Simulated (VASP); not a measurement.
# Tl2SiF6 (Fm-3m) in VASP: single point with r2SCAN

Aim: the single point of Tl2SiF6 with r2SCAN.

Everything below comes from runs of VASP 6.6.1. Logs are shortened: lines on timing, memory, paths and dates and some standing lists are left out, and cuts for length are marked.

## Step 1: The crystal as given

It takes space group Fm-3m (No. 225, cubic). The conventional cell has a = 8.443 Å, b = 8.443 Å, c = 8.443 Å, α = 90.00°, β = 90.00°, γ = 90.00°. Around Tl (site symmetry -43m) lie 12 F at 3.01 Å. Si (site symmetry m-3m) has 6 F at 1.70 Å as nearest neighbours. F (site symmetry 4mm) is surrounded by 1 Si at 1.70 Å.

The cell comes from a database or a generator and needn't be the stable form of this composition.

## Step 2: Single point, r2SCAN

File POSCAR:

```
Tl2SiF6
1.0
    0.0000000000      4.2217144561      4.2217144561
    4.2217144561      0.0000000000      4.2217144561
    4.2217144561      4.2217144561      0.0000000000
Tl Si F
2 1 6
Direct
    0.2500000000      0.2500000000      0.2500000000
    0.7500000000      0.7500000000      0.7500000000
    0.0000000000      0.0000000000      0.0000000000
    0.7988011611      0.7988011611      0.2011988389
    0.7988011611      0.2011988389      0.7988011611
    0.2011988389      0.7988011611      0.2011988389
    0.2011988389      0.2011988389      0.7988011611
    0.2011988389      0.7988011611      0.7988011611
    0.7988011611      0.2011988389      0.2011988389
```

File INCAR.step1:

```
PREC = Accurate ; ENCUT = 520
ISMEAR = 0 ; SIGMA = 0.02
LREAL = F ; LASPH = T
NELM = 100 ; NBANDS = 46
GGA = PE ; ALGO = Normal
EDIFF = 1E-4 ; LWAVE = T
LCHARG = F
```

File INCAR.step2:

```
PREC = Accurate ; ENCUT = 520
EDIFF = 1E-6 ; ISMEAR = 0
SIGMA = 0.02 ; LREAL = F
LASPH = T ; NELM = 100
ALGO = Normal ; ISIF = 2
LWAVE = F ; LCHARG = F
METAGGA = R2SCAN ; LMIXTAU = T
NBANDS = 46 ; ISTART = 1
```

File KPOINTS:

```
Automatic mesh
0
Gamma
  6 6 6
```

Potentials or basis: VASP PAW PBE potentials, release 64 (Tl_d, Si, F).

Run with:

```sh
$ cat potpaw_PBE.64/Tl_d/POTCAR potpaw_PBE.64/Si/POTCAR potpaw_PBE.64/F/POTCAR > POTCAR
$ cp INCAR.step1 INCAR
$ mpirun -np 1 vasp_std > vasp.out
$ cp INCAR.step2 INCAR
$ mpirun -np 1 vasp_std > vasp.out
```

OUTCAR:

```text
PREC = Accurate
   ENCUT = 520
   EDIFF = 1E-6
   ISMEAR = 0
   LREAL = F
   LASPH = T
   NELM = 100
   ISIF = 2
   METAGGA = R2SCAN
   ISTART = 1

 ion  position               nearest neighbor table
   1  0.250  0.250  0.250-   4 3.01   5 3.01   9 3.01   4 3.01   6 3.01   8 3.01   5 3.01   7 3.01
                             8 3.01   6 3.01   7 3.01   9 3.01
   2  0.750  0.750  0.750-   4 3.01   5 3.01   8 3.01   4 3.01   6 3.01   9 3.01   5 3.01   7 3.01
                             9 3.01   6 3.01   7 3.01   8 3.01
   3  0.000  0.000  0.000-   4 1.70   5 1.70   6 1.70   7 1.70   8 1.70   9 1.70
   4  0.799  0.799  0.201-   3 1.70   2 3.01   2 3.01   1 3.01   1 3.01
   5  0.799  0.201  0.799-   3 1.70   2 3.01   2 3.01   1 3.01   1 3.01
   6  0.201  0.799  0.201-   3 1.70   2 3.01   1 3.01   2 3.01   1 3.01
   7  0.201  0.201  0.799-   3 1.70   2 3.01   1 3.01   2 3.01   1 3.01
   8  0.201  0.799  0.799-   3 1.70   2 3.01   2 3.01   1 3.01   1 3.01
   9  0.799  0.201  0.201-   3 1.70   2 3.01   1 3.01   2 3.01   1 3.01

  LATTYP: Found a face centered cubic cell.
 ALAT       =     8.4434289122

  Lattice vectors:

 A1 = (   0.0000000000,   4.2217144561,   4.2217144561)
 A2 = (   4.2217144561,   0.0000000000,   4.2217144561)
 A3 = (   4.2217144561,   4.2217144561,   0.0000000000)

Analysis of symmetry for initial positions (statically):
=====================================================================
 Subroutine PRICEL returns:
 Original cell was already a primitive cell.

 Routine SETGRP: Setting up the symmetry group for a
 face centered cubic supercell.

 Subroutine GETGRP returns: Found 48 space group operations
 (whereof 48 operations were pure point group operations)
 out of a pool of 48 trial point group operations.

The static configuration has the point symmetry O_h .

Analysis of symmetry for dynamics (positions and initial velocities):
=====================================================================
 Subroutine PRICEL returns:
 Original cell was already a primitive cell.

 Routine SETGRP: Setting up the symmetry group for a
 face centered cubic supercell.

 Subroutine GETGRP returns: Found 48 space group operations
 (whereof 48 operations were pure point group operations)
 out of a pool of 48 trial point group operations.

The dynamic configuration has the point symmetry O_h .

 Subroutine INISYM returns: Found 48 space group operations
 (whereof 48 operations are pure point group operations),
 and found     1 'primitive' translations

----------------------------------------------------------------------------------------

                                     Primitive cell

  volume of cell :     150.4862

  direct lattice vectors                    reciprocal lattice vectors
     0.000000000  4.221714456  4.221714456    -0.118435296  0.118435296  0.118435296
     4.221714456  0.000000000  4.221714456     0.118435296 -0.118435296  0.118435296
     4.221714456  4.221714456  0.000000000     0.118435296  0.118435296 -0.118435296

  length of vectors
     5.970405840  5.970405840  5.970405840     0.205135950  0.205135950  0.205135950

  position of ions in fractional coordinates (direct lattice)
     0.250000000  0.250000000  0.250000000
     0.750000000  0.750000000  0.750000000
     0.000000000  0.000000000  0.000000000
     0.798801161  0.798801161  0.201198839
     0.798801161  0.201198839  0.798801161
     0.201198839  0.798801161  0.201198839
     0.201198839  0.201198839  0.798801161
     0.201198839  0.798801161  0.798801161
     0.798801161  0.201198839  0.201198839

  ion indices of the primitive-cell ions
   primitive index   ion index
                 1           1
                 2           2
                 3           3
                 4           4
                 5           5
                 6           6
                 7           7
                 8           8
                 9           9

----------------------------------------------------------------------------------------

 KPOINTS: Automatic mesh

Automatic generation of k-mesh.
 Grid dimensions read from file:
 generate k-points for:    6    6    6

 Generating k-lattice:

  Cartesian coordinates                     Fractional coordinates (reciprocal lattice)
    -0.019739216  0.019739216  0.019739216     0.166666667  0.000000000  0.000000000
     0.019739216 -0.019739216  0.019739216     0.000000000  0.166666667  0.000000000
     0.019739216  0.019739216 -0.019739216     0.000000000  0.000000000  0.166666667

  Length of vectors
     0.034189325  0.034189325  0.034189325

  Shift w.r.t. Gamma in fractional coordinates (k-lattice)
     0.000000000  0.000000000  0.000000000

 Subroutine IBZKPT returns following result:
 ===========================================

 Found     16 irreducible k-points:

 Following reciprocal coordinates:
            Coordinates               Weight
  0.000000  0.000000  0.000000      1.000000
  0.166667  0.000000  0.000000      8.000000
  0.333333  0.000000  0.000000      8.000000
  0.500000  0.000000  0.000000      4.000000
  0.166667  0.166667  0.000000      6.000000
  0.333333  0.166667  0.000000     24.000000
[... 8 lines left out ...]
 -0.333333  0.333333  0.166667     24.000000
 -0.333333  0.500000  0.166667     12.000000
   k-points           NKPTS =     16   k-points in BZ     NKDIM =     16   number of bands    NBANDS=     46
   number of dos      NEDOS =    301   number of ions     NIONS =      9
   total plane-waves  NPLWV = 110592
   dimension x,y,z NGX =    48 NGY =   48 NGZ =   48
   dimension x,y,z NGXF=    96 NGYF=   96 NGZF=   96
   ions per type =               2   1   6
   NGX,Y,Z   is equivalent  to a cutoff of  13.37, 13.37, 13.37 a.u.
   NGXF,Y,Z  is equivalent  to a cutoff of  26.73, 26.73, 26.73 a.u.
 SYSTEM =  unknown system
   PREC   = accura    normal or accurate (medium, high low for compatibility)
   ISTART =      1    job   : 0-new  1-cont  2-samecut
   ICHARG =      0    charge: 1-file 2-atom 10-const
   ISPIN  =      1    spin polarized calculation?
   LNONCOLLINEAR =      F non collinear calculations
   LSORBIT =      F    spin-orbit coupling
   LASPH  =      T    aspherical Exc in radial PAW
   ENCUT  =  520.0 eV  38.22 Ry    6.18 a.u.  11.10 11.10 11.10*2*pi/ulx,y,z
   NELM   =    100;   NELMIN=  2; NELMDL=  0     # of ELM steps
   EDIFF  = 0.1E-05   stopping-criterion for ELM
   LREAL  =      F    real-space projection
   EDIFFG = 0.1E-04   stopping-criterion for IOM
   NSW    =      0    number of steps for IOM
   IBRION =     -1    ionic relax: 0-MD 1-quasi-New 2-CG
   NFREE  =      0    steps in history (QN), initial steepest desc. (CG)
   ISIF   =      2    stress and relaxation
   ISYM   =      2    0-nonsym 1-usesym 2-fastsym
   POTIM  = 0.5000    time-step for ionic-motion
   TEBEG  =    0.0;   TEEND  =   0.0 temperature during run
   PSTRESS=    0.0 pullay stress
   NELECT =      72.0000    total number of electrons
   NUPDOWN=      -1.0000    fix difference up-down
   EMIN   =  10.00;   EMAX   =-10.00  energy-range for DOS
   EFERMI =   0.00;   METHOD = LEGACY
   ISMEAR =     0;   SIGMA  =   0.02  broadening in eV -4-tet -1-fermi 0-gaus
   EFERMI_NEDOS =   21; number of points for ismear=-14 and -15
   IALGO  =     38    algorithm
   IMIX   =      4    mixing-type and parameters
     AMIX     =   0.40;   BMIX     =  1.00
     AMIX_MAG =   1.60;   BMIX_MAG =  1.00
  volume/ion in A,a.u.               =      16.72       112.84
  Fermi-wavevector in a.u.,A,eV,Ry     =   1.280423  2.419649 22.306522  1.639483
  Thomas-Fermi vector in A             =   2.412852
   LORBIT       =      0    0 simple, 1 ext, 2 COOP (PROOUT), +10 PAW based schemes
   METAGGA = R2SCAN    functional components
   LHFCALC =     F    Hartree Fock is set to
   AEXX    =    0.0000 exact exchange contribution
   IVDW    =     0    specifies the selected vdW correction
   LEPSILON=     F    determine dielectric tensor
   LRPA    =     F    only Hartree local field effects (RPA)
 non-spin polarized calculation
 Gauss-broadening in eV      SIGMA  =   0.02
  energy-cutoff  :      520.00
  volume of cell :      150.49
 maximum number of plane-waves:      4088
 NGX is ok and might be reduce to    48
   NGX = 23   NGY = 23   NGZ = 23

 number of electron      71.9999994 magnetization

 Free energy of the ion-electron system (eV)
  ---------------------------------------------------
  ext. energy  EPLUGINS =         0.00000000
  ---------------------------------------------------
  free energy    TOTEN  =      -159.37449786 eV

  energy without entropy =     -159.37449786  energy(sigma->0) =     -159.37449786

 E-fermi :  -0.1243     XC(G=0):  -9.4275

 val. band max:       -0.2826827114   @ k =   0.5000   0.5000   0.0000
 cond. band min:       5.0999071536   @ k =   0.5000   0.5000   0.0000
 fundamental gap:      5.3825898649
 Fermi energy:        -0.1242824354

 k-point     1 :       0.0000    0.0000    0.0000
  band No.  band energies     occupation
      1     -24.4559      2.00000
      2     -23.2092      2.00000
      3     -23.2092      2.00000
      4     -23.2092      2.00000
      5     -22.6831      2.00000
      6     -22.6831      2.00000
[... 38 lines left out ...]
     45      12.6163      0.00000
     46      12.6163      0.00000

 k-point     2 :       0.1667    0.0000    0.0000
  band No.  band energies     occupation
      1     -24.4514      2.00000
      2     -23.2148      2.00000
      3     -23.2077      2.00000
      4     -23.2077      2.00000
      5     -22.6846      2.00000
      6     -22.6846      2.00000
[... 38 lines left out ...]
     45      12.7326      0.00000
     46      12.7327      0.00000

 k-point     3 :       0.3333    0.0000    0.0000
  band No.  band energies     occupation
      1     -24.4422      2.00000
      2     -23.2260      2.00000
      3     -23.2046      2.00000
      4     -23.2046      2.00000
      5     -22.6882      2.00000
      6     -22.6882      2.00000
[... 38 lines left out ...]
     45      13.5369      0.00000
     46      13.5369      0.00000

 k-point     4 :       0.5000    0.0000    0.0000
  band No.  band energies     occupation
      1     -24.4375      2.00000
      2     -23.2313      2.00000
      3     -23.2030      2.00000
      4     -23.2030      2.00000
      5     -22.6898      2.00000
      6     -22.6898      2.00000
[... 528 lines left out ...]
     45      13.7063      0.00000
     46      14.0685      0.00000

 k-point    15 :      -0.3333    0.3333    0.1667
  band No.  band energies     occupation
      1     -24.4328      2.00000
      2     -23.2212      2.00000
      3     -23.2116      2.00000
      4     -23.2071      2.00000
      5     -22.6964      2.00000
      6     -22.6871      2.00000
[... 38 lines left out ...]
     45      14.1746      0.00000
     46      14.1976      0.00000

 k-point    16 :      -0.3333    0.5000    0.1667
  band No.  band energies     occupation
      1     -24.4312      2.00000
      2     -23.2160      2.00000
      3     -23.2130      2.00000
      4     -23.2118      2.00000
      5     -22.7007      2.00000
      6     -22.6840      2.00000
[... 38 lines left out ...]
     45      13.8406      0.00000
     46      14.1887      0.00000

------------------------ aborting loop because EDIFF is reached ----------------------------------------

  FORCE on cell =-STRESS in cart. coord.  units (eV):
  Direction    XX          YY          ZZ          XY          YZ          ZX
  --------------------------------------------------------------------------------------
  -------------------------------------------------------------------------------------
  Total        0.2284834      0.2284834      0.2284834     -0.0000000      0.0000000      0.0000000
  in kB        2.4325884      2.4325884      2.4325884     -0.0000000      0.0000000      0.0000000
  external PRESSURE =       2.4325884 kB  Pullay stress =       0.0000000 kB

 VOLUME and BASIS-vectors are now :
 -----------------------------------------------------------------------------
  energy-cutoff  :      520.00
  volume of cell :      150.49
      direct lattice vectors                 reciprocal lattice vectors
     0.000000000  4.221714456  4.221714456    -0.118435296  0.118435296  0.118435296
     4.221714456  0.000000000  4.221714456     0.118435296 -0.118435296  0.118435296
     4.221714456  4.221714456  0.000000000     0.118435296  0.118435296 -0.118435296

 POSITION                                       TOTAL-FORCE (eV/Angst)
 -----------------------------------------------------------------------------------
      2.11086      2.11086      2.11086        -0.000000     -0.000000     -0.000000
      6.33257      6.33257      6.33257         0.000000      0.000000     -0.000000
      0.00000      0.00000      0.00000         0.000000      0.000000     -0.000000
      4.22171      4.22171      6.74462         0.000000      0.000000     -0.142116
      4.22171      6.74462      4.22171         0.000000     -0.142116      0.000000
      4.22171      1.69881      4.22171         0.000000      0.142116      0.000000
      4.22171      4.22171      1.69881         0.000000      0.000000      0.142116
      6.74462      4.22171      4.22171        -0.142116      0.000000      0.000000
      1.69881      4.22171      4.22171         0.142116      0.000000      0.000000
 -----------------------------------------------------------------------------------
    total drift:                                0.000000      0.000000     -0.000000

  FREE ENERGIE OF THE ION-ELECTRON SYSTEM (eV)
  ---------------------------------------------------
  free  energy   TOTEN  =      -159.3744978634 eV

  energy  without entropy=     -159.3744978634  energy(sigma->0) =     -159.37449786
```

Wall time 8 min (1 thread of Intel Xeon Platinum 8259CL at 2.50GHz (Skylake/Cascade Lake), shared host); peak memory 0.41 GiB.

What came out:

| Item | Value |
| --- | --- |
| Free energy | -159.3745 eV |
| Pressure | 0.2 GPa |
| Largest force | 0.142 eV/Å |
| Band gap on the k mesh | 5.38 eV, direct |

Forces in eV/Å, atoms in the order of the input:
```
Tl   0.000  0.000  0.000
Tl   0.000  0.000  0.000
Si   0.000  0.000  0.000
F    0.000  0.000 -0.142
F    0.000 -0.142  0.000
F    0.000  0.142  0.000
F    0.000  0.000  0.142
F   -0.142  0.000  0.000
F    0.142  0.000  0.000
```

Levels at points of the mesh, in eV from the valence-band top:
| k point | band 33 | band 34 | band 35 | band 36 | band 37 | band 38 | band 39 | band 40 |
| --- | --- | --- | --- | --- | --- | --- | --- | --- |
| (0.00, 0.00, 0.00) | -1.29 | -1.29 | -1.29 | -1.08 | 7.29 | 7.29 | 7.29 | 9.06 |
| (0.50, 0.00, 0.00) | -1.36 | -1.34 | -0.76 | -0.17 | 6.82 | 6.97 | 7.63 | 7.63 |
| (0.50, 0.50, 0.00) | -1.44 | -1.27 | -0.34 | 0.00 | 5.38 | 6.56 | 6.56 | 8.87 |

Caveat: the PAW data sets were made with another functional, which shifts forces and pressure a little; spin-orbit coupling is left out, which as a rule narrows the gap of such compounds by several tenths of an eV.
